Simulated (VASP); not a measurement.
# GaPt (P2_13) in VASP: a series of runs

The runs below take GaPt through single point, with PBEsol.

Program: VASP 6.6.1. These are calculated values, not measurements. Logs are shortened: lines on timing, memory, paths and dates and some standing lists are left out, and cuts for length are marked.

## (1) The cell of the first run

The structure is cubic, space group P2_13 (No. 198). Conventional cell: a = 4.987 Å, b = 4.987 Å, c = 4.987 Å, α = 90.00°, β = 90.00°, γ = 90.00°. Within 3.5 Å of Ga (site symmetry 3) lie 7 Pt at 2.64 to 2.71 Å and 6 Ga at 3.09 Å. Pt (site symmetry 3) has 7 Ga at 2.64 to 2.71 Å and 6 Pt at 3.07 Å within 3.5 Å.

## (2) Single point, PBEsol

Input file INCAR:

```
PREC = Accurate
ENCUT = 520
EDIFF = 1E-7
ISMEAR = 1
SIGMA = 0.15
LREAL = False
LASPH = True
NELM = 60
ALGO = Normal
ISIF = 2
LWAVE = False
LCHARG = True
GGA = PS
LELF = True
LVHAR = True
NBANDS = 56
```

Input file KPOINTS:

```
Automatic mesh
0
Gamma
  6 6 6
```

Input file POSCAR:

```
GaPt
1.0
    4.9866388749      0.0000000000      0.0000000000
    0.0000000000      4.9866388749      0.0000000000
    0.0000000000      0.0000000000      4.9866388749
Ga Pt
4 4
Direct
    0.0929800000      0.0929800000      0.0929800000
    0.4070200000      0.9070200000      0.5929800000
    0.9070200000      0.5929800000      0.4070200000
    0.5929800000      0.4070200000      0.9070200000
    0.3994300000      0.3994300000      0.3994300000
    0.1005700000      0.6005700000      0.8994300000
    0.6005700000      0.8994300000      0.1005700000
    0.8994300000      0.1005700000      0.6005700000
```

Potentials or basis: VASP PAW PBE potentials, release 64 (Ga_d, Pt).

Run with:

```bash
cat potpaw_PBE.64/Ga_d/POTCAR potpaw_PBE.64/Pt/POTCAR > POTCAR
mpirun -np 1 vasp_std > vasp.out
```

OUTCAR:

```text
PREC = Accurate
   ENCUT = 520
   EDIFF = 1E-7
   ISMEAR = 1
   LREAL = False
   LASPH = True
   NELM = 60
   ISIF = 2
   GGA = PS

 ion  position               nearest neighbor table
   1  0.093  0.093  0.093-   6 2.64   7 2.64   8 2.64   5 2.65   6 2.71   8 2.71   7 2.71
   2  0.407  0.907  0.593-   5 2.64   7 2.64   8 2.64   6 2.65   7 2.71   5 2.71   8 2.71
   3  0.907  0.593  0.407-   5 2.64   6 2.64   8 2.64   7 2.65   8 2.71   6 2.71   5 2.71
   4  0.593  0.407  0.907-   5 2.64   6 2.64   7 2.64   8 2.65   6 2.71   5 2.71   7 2.71
   5  0.399  0.399  0.399-   2 2.64   3 2.64   4 2.64   1 2.65   2 2.71   4 2.71   3 2.71   6 3.07
                             7 3.07   8 3.07   6 3.07   7 3.07   8 3.07
   6  0.101  0.601  0.899-   1 2.64   3 2.64   4 2.64   2 2.65   3 2.71   1 2.71   4 2.71   8 3.07
                             5 3.07   5 3.07   8 3.07   7 3.07   7 3.07
   7  0.601  0.899  0.101-   1 2.64   2 2.64   4 2.64   3 2.65   4 2.71   2 2.71   1 2.71   8 3.07
                             5 3.07   8 3.07   5 3.07   6 3.07   6 3.07
   8  0.899  0.101  0.601-   1 2.64   2 2.64   3 2.64   4 2.65   2 2.71   1 2.71   3 2.71   7 3.07
                             5 3.07   7 3.07   6 3.07   6 3.07   5 3.07

  LATTYP: Found a simple cubic cell.
 ALAT       =     4.9866388749

  Lattice vectors:

 A1 = (   4.9866388749,   0.0000000000,   0.0000000000)
 A2 = (   0.0000000000,   4.9866388749,   0.0000000000)
 A3 = (   0.0000000000,   0.0000000000,   4.9866388749)

Analysis of symmetry for initial positions (statically):
=====================================================================
 Subroutine PRICEL returns:
 Original cell was already a primitive cell.

 Routine SETGRP: Setting up the symmetry group for a
 simple cubic supercell.

 Subroutine GETGRP returns: Found 12 space group operations
 (whereof  3 operations were pure point group operations)
 out of a pool of 48 trial point group operations.

The static configuration has the point symmetry C_3 .
 The point group associated with its full space group is T   .

Analysis of symmetry for dynamics (positions and initial velocities):
=====================================================================
 Subroutine PRICEL returns:
 Original cell was already a primitive cell.

 Routine SETGRP: Setting up the symmetry group for a
 simple cubic supercell.

 Subroutine GETGRP returns: Found 12 space group operations
 (whereof  3 operations were pure point group operations)
 out of a pool of 48 trial point group operations.

The dynamic configuration has the point symmetry C_3 .
 The point group associated with its full space group is T   .

 Subroutine INISYM returns: Found 12 space group operations
 (whereof  3 operations are pure point group operations),
 and found     1 'primitive' translations

----------------------------------------------------------------------------------------

                                     Primitive cell

  volume of cell :     124.0006

  direct lattice vectors                    reciprocal lattice vectors
     4.986638875  0.000000000  0.000000000     0.200535877  0.000000000  0.000000000
     0.000000000  4.986638875  0.000000000     0.000000000  0.200535877  0.000000000
     0.000000000  0.000000000  4.986638875     0.000000000  0.000000000  0.200535877

  length of vectors
     4.986638875  4.986638875  4.986638875     0.200535877  0.200535877  0.200535877

  position of ions in fractional coordinates (direct lattice)
     0.092980000  0.092980000  0.092980000
     0.407020000  0.907020000  0.592980000
     0.907020000  0.592980000  0.407020000
     0.592980000  0.407020000  0.907020000
     0.399430000  0.399430000  0.399430000
     0.100570000  0.600570000  0.899430000
     0.600570000  0.899430000  0.100570000
     0.899430000  0.100570000  0.600570000

  ion indices of the primitive-cell ions
   primitive index   ion index
                 1           1
                 2           2
                 3           3
                 4           4
                 5           5
                 6           6
                 7           7
                 8           8

----------------------------------------------------------------------------------------

 KPOINTS: Automatic mesh

Automatic generation of k-mesh.
 Grid dimensions read from file:
 generate k-points for:    6    6    6

 Generating k-lattice:

  Cartesian coordinates                     Fractional coordinates (reciprocal lattice)
     0.033422646  0.000000000  0.000000000     0.166666667  0.000000000  0.000000000
     0.000000000  0.033422646  0.000000000     0.000000000  0.166666667  0.000000000
     0.000000000  0.000000000  0.033422646     0.000000000  0.000000000  0.166666667

  Length of vectors
     0.033422646  0.033422646  0.033422646

  Shift w.r.t. Gamma in fractional coordinates (k-lattice)
     0.000000000  0.000000000  0.000000000

 Subroutine IBZKPT returns following result:
 ===========================================

 Found     24 irreducible k-points:

 Following reciprocal coordinates:
            Coordinates               Weight
  0.000000  0.000000  0.000000      1.000000
  0.166667  0.000000  0.000000      6.000000
  0.333333  0.000000  0.000000      6.000000
  0.500000  0.000000  0.000000      3.000000
  0.166667  0.166667  0.000000     12.000000
  0.333333  0.166667  0.000000     12.000000
[... 16 lines left out ...]
  0.500000  0.500000  0.333333      6.000000
  0.500000  0.500000  0.500000      1.000000
   k-points           NKPTS =     24   k-points in BZ     NKDIM =     24   number of bands    NBANDS=     56
   number of dos      NEDOS =    301   number of ions     NIONS =      8
   total plane-waves  NPLWV =  64000
   dimension x,y,z NGX =    40 NGY =   40 NGZ =   40
   dimension x,y,z NGXF=    80 NGYF=   80 NGZF=   80
   ions per type =               4   4
   NGX,Y,Z   is equivalent  to a cutoff of  13.34, 13.34, 13.34 a.u.
   NGXF,Y,Z  is equivalent  to a cutoff of  26.67, 26.67, 26.67 a.u.
 SYSTEM =  unknown system
   PREC   = accura    normal or accurate (medium, high low for compatibility)
   ISTART =      0    job   : 0-new  1-cont  2-samecut
   ICHARG =      2    charge: 1-file 2-atom 10-const
   ISPIN  =      1    spin polarized calculation?
   LNONCOLLINEAR =      F non collinear calculations
   LSORBIT =      F    spin-orbit coupling
   LASPH  =      T    aspherical Exc in radial PAW
   ENCUT  =  520.0 eV  38.22 Ry    6.18 a.u.   9.27  9.27  9.27*2*pi/ulx,y,z
   NELM   =     60;   NELMIN=  2; NELMDL= -5     # of ELM steps
   EDIFF  = 0.1E-06   stopping-criterion for ELM
   LREAL  =      F    real-space projection
   EDIFFG = 0.1E-05   stopping-criterion for IOM
   NSW    =      0    number of steps for IOM
   IBRION =     -1    ionic relax: 0-MD 1-quasi-New 2-CG
   NFREE  =      0    steps in history (QN), initial steepest desc. (CG)
   ISIF   =      2    stress and relaxation
   ISYM   =      2    0-nonsym 1-usesym 2-fastsym
   POTIM  = 0.5000    time-step for ionic-motion
   TEBEG  =    0.0;   TEEND  =   0.0 temperature during run
   PSTRESS=    0.0 pullay stress
   NELECT =      92.0000    total number of electrons
   NUPDOWN=      -1.0000    fix difference up-down
   EMIN   =  10.00;   EMAX   =-10.00  energy-range for DOS
   EFERMI =   0.00;   METHOD = LEGACY
   ISMEAR =     1;   SIGMA  =   0.15  broadening in eV -4-tet -1-fermi 0-gaus
   EFERMI_NEDOS =   21; number of points for ismear=-14 and -15
   IALGO  =     38    algorithm
   IMIX   =      4    mixing-type and parameters
     AMIX     =   0.40;   BMIX     =  1.00
     AMIX_MAG =   1.60;   BMIX_MAG =  1.00
  volume/ion in A,a.u.               =      15.50       104.60
  Fermi-wavevector in a.u.,A,eV,Ry     =   1.482050  2.800668 29.884819  2.196472
  Thomas-Fermi vector in A             =   2.595884
   LORBIT       =      0    0 simple, 1 ext, 2 COOP (PROOUT), +10 PAW based schemes
   GGA     = PS    functional components
   LHFCALC =     F    Hartree Fock is set to
   AEXX    =    0.0000 exact exchange contribution
   IVDW    =     0    specifies the selected vdW correction
   LEPSILON=     F    determine dielectric tensor
   LRPA    =     F    only Hartree local field effects (RPA)
 non-spin polarized calculation
 Methfessel and Paxton  Order N= 1 SIGMA  =   0.15
  energy-cutoff  :      520.00
  volume of cell :      124.00
 maximum number of plane-waves:      3362
 NGX is ok and might be reduce to    40
   NGX = 19   NGY = 19   NGZ = 19

 number of electron      92.0000048 magnetization

 Free energy of the ion-electron system (eV)
  ---------------------------------------------------
  ext. energy  EPLUGINS =         0.00000000
  ---------------------------------------------------
  free energy    TOTEN  =       -46.38224307 eV

  energy without entropy =      -46.37698568  energy(sigma->0) =      -46.38049060

 E-fermi :   8.9842     XC(G=0): -12.8069

 val. band max:        8.9736858629   @ k =   0.3333   0.3333   0.3333
 cond. band min:       9.0277977409   @ k =   0.1667   0.1667   0.0000
 fundamental gap:      0.0541118779
 Fermi energy:         8.9841701614

 k-point     1 :       0.0000    0.0000    0.0000
  band No.  band energies     occupation
      1      -5.9891      2.00000
      2      -5.9891      2.00000
      3      -5.9891      2.00000
      4      -5.9745      2.00000
      5      -5.9745      2.00000
      6      -5.9745      2.00000
[... 48 lines left out ...]
     55      13.6166      0.00000
     56      13.6166      0.00000

 k-point     2 :       0.1667    0.0000    0.0000
  band No.  band energies     occupation
      1      -5.9999      2.00000
      2      -5.9943      2.00000
      3      -5.9850      2.00000
      4      -5.9763      2.00000
      5      -5.9744      2.00000
      6      -5.9597      2.00000
[... 48 lines left out ...]
     55      13.9156      0.00000
     56      14.5273      0.00000
[... 1237 lines left out ...]
     55      15.7362      0.00000
     56      15.7362      0.00000

 k-point    24 :       0.5000    0.5000    0.5000
  band No.  band energies     occupation
      1      -5.9808      2.00000
      2      -5.9808      2.00000
      3      -5.9808      2.00000
      4      -5.9808      2.00000
      5      -5.9590      2.00000
      6      -5.9590      2.00000
[... 48 lines left out ...]
     55      15.7928      0.00000
     56      15.7928      0.00000

------------------------ aborting loop because EDIFF is reached ----------------------------------------

  FORCE on cell =-STRESS in cart. coord.  units (eV):
  Direction    XX          YY          ZZ          XY          YZ          ZX
  --------------------------------------------------------------------------------------
  -------------------------------------------------------------------------------------
  Total       -6.8273397     -6.8273397     -6.8273397     -0.0000000      0.0000000      0.0000000
  in kB      -88.2141680    -88.2141680    -88.2141680     -0.0000000      0.0000000      0.0000000
  external PRESSURE =     -88.2141680 kB  Pullay stress =       0.0000000 kB

 VOLUME and BASIS-vectors are now :
 -----------------------------------------------------------------------------
  energy-cutoff  :      520.00
  volume of cell :      124.00
      direct lattice vectors                 reciprocal lattice vectors
     4.986638875  0.000000000  0.000000000     0.200535877  0.000000000  0.000000000
     0.000000000  4.986638875  0.000000000     0.000000000  0.200535877  0.000000000
     0.000000000  0.000000000  4.986638875     0.000000000  0.000000000  0.200535877

 POSITION                                       TOTAL-FORCE (eV/Angst)
 -----------------------------------------------------------------------------------
      0.46366      0.46366      0.46366        -0.021651     -0.021651     -0.021651
      2.02966      4.52298      2.95698         0.021651      0.021651     -0.021651
      4.52298      2.95698      2.02966         0.021651     -0.021651      0.021651
      2.95698      2.02966      4.52298        -0.021651      0.021651      0.021651
      1.99181      1.99181      1.99181        -0.050847     -0.050847     -0.050847
      0.50151      2.99483      4.48513         0.050847      0.050847     -0.050847
      2.99483      4.48513      0.50151         0.050847     -0.050847      0.050847
      4.48513      0.50151      2.99483        -0.050847      0.050847      0.050847
 -----------------------------------------------------------------------------------
    total drift:                                0.000000     -0.000000      0.000000

  FREE ENERGIE OF THE ION-ELECTRON SYSTEM (eV)
  ---------------------------------------------------
  free  energy   TOTEN  =       -46.3822430696 eV

  energy  without entropy=      -46.3769856756  energy(sigma->0) =      -46.38049060
```

It took 4.2 min on 1 thread of Oxide Virtual Turin-like, shared host; peak memory 0.28 GiB.

Results:

```
Free energy            : -46.3822 eV
Pressure               : -8.8 GPa
Largest force          : 0.088 eV/Å
Band gap on the k mesh : zero (band 46 reaches 9.28 eV, above the bottom of band 47 at 8.08 eV)
```

Forces in eV/Å, atoms in the order of the input:
```
Ga  -0.022 -0.022 -0.022
Ga   0.022  0.022 -0.022
Ga   0.022 -0.022  0.022
Ga  -0.022  0.022  0.022
Pt  -0.051 -0.051 -0.051
Pt   0.051  0.051 -0.051
Pt   0.051 -0.051  0.051
Pt  -0.051  0.051  0.051
```

Caveat: the PAW data sets were made with another functional, which shifts forces and pressure a little; spin-orbit coupling is left out, which moves the levels of the heavy elements.

## (3) Single point, PBEsol

This run uses another cell than the first one, of 15.80 Å³/atom, 1.019 times its volume.

Input file INCAR:

```
SYSTEM = GaPt
PREC = Accurate
ENCUT = 520
EDIFF = 1E-7
ISMEAR = 1
SIGMA = 0.15
LREAL = .False.
LASPH = .True.
NELM = 100
ALGO = Normal
ISIF = 2
LWAVE = .False.
LCHARG = .False.
GGA = PS
NBANDS = 56
```

Input file KPOINTS:

```
regular mesh
0
Gamma
  6 6 6
  0 0 0
```

POSCAR, as its differences from that of step 2:

```diff
@@ -2,5 +2,5 @@
 1.0
-    4.9866388749      0.0000000000      0.0000000000
-    0.0000000000      4.9866388749      0.0000000000
-    0.0000000000      0.0000000000      4.9866388749
+    5.0184017623      0.0000000000      0.0000000000
+    0.0000000000      5.0184017623      0.0000000000
+    0.0000000000      0.0000000000      5.0184017623
 Ga Pt
```

Potentials or basis: VASP PAW PBE potentials, release 64 (Ga_d, Pt).

Run with:

```bash
cat potpaw_PBE.64/Ga_d/POTCAR potpaw_PBE.64/Pt/POTCAR > POTCAR
mpirun -np 1 vasp_std > vasp.out
```

It took 3.5 min on 1 thread of Oxide Virtual Turin-like, shared host; peak memory 0.28 GiB.

Results (log left out):

```
Free energy            : -46.2313 eV
Pressure               : -11.5 GPa
Largest force          : 0.103 eV/Å
Band gap on the k mesh : zero (band 46 reaches 9.02 eV, above the bottom of band 47 at 7.82 eV)
```

Forces in eV/Å, atoms in the order of the input:
```
Ga  -0.034 -0.034 -0.034
Ga   0.034  0.034 -0.034
Ga   0.034 -0.034  0.034
Ga  -0.034  0.034  0.034
Pt  -0.060 -0.060 -0.060
Pt   0.060  0.060 -0.060
Pt   0.060 -0.060  0.060
Pt  -0.060  0.060  0.060
```

Levels at points of the mesh, in eV from the Fermi level:
| k point | band 44 | band 45 | band 46 | band 47 | band 48 | band 49 |
| --- | --- | --- | --- | --- | --- | --- |
| (0.00, 0.00, 0.00) | -1.46 | -0.31 | -0.31 | -0.31 | 2.87 | 2.87 |
| (0.50, 0.00, 0.00) | -1.45 | -0.71 | -0.71 | 1.07 | 1.07 | 1.66 |
| (0.50, 0.50, 0.00) | -1.98 | 0.32 | 0.32 | 0.61 | 0.61 | 2.24 |
| (0.50, 0.50, 0.50) | -2.20 | -0.88 | -0.88 | -0.88 | -0.88 | 5.23 |

Caveat: the PAW data sets were made with another functional, which shifts forces and pressure a little; spin-orbit coupling is left out, which moves the levels of the heavy elements.
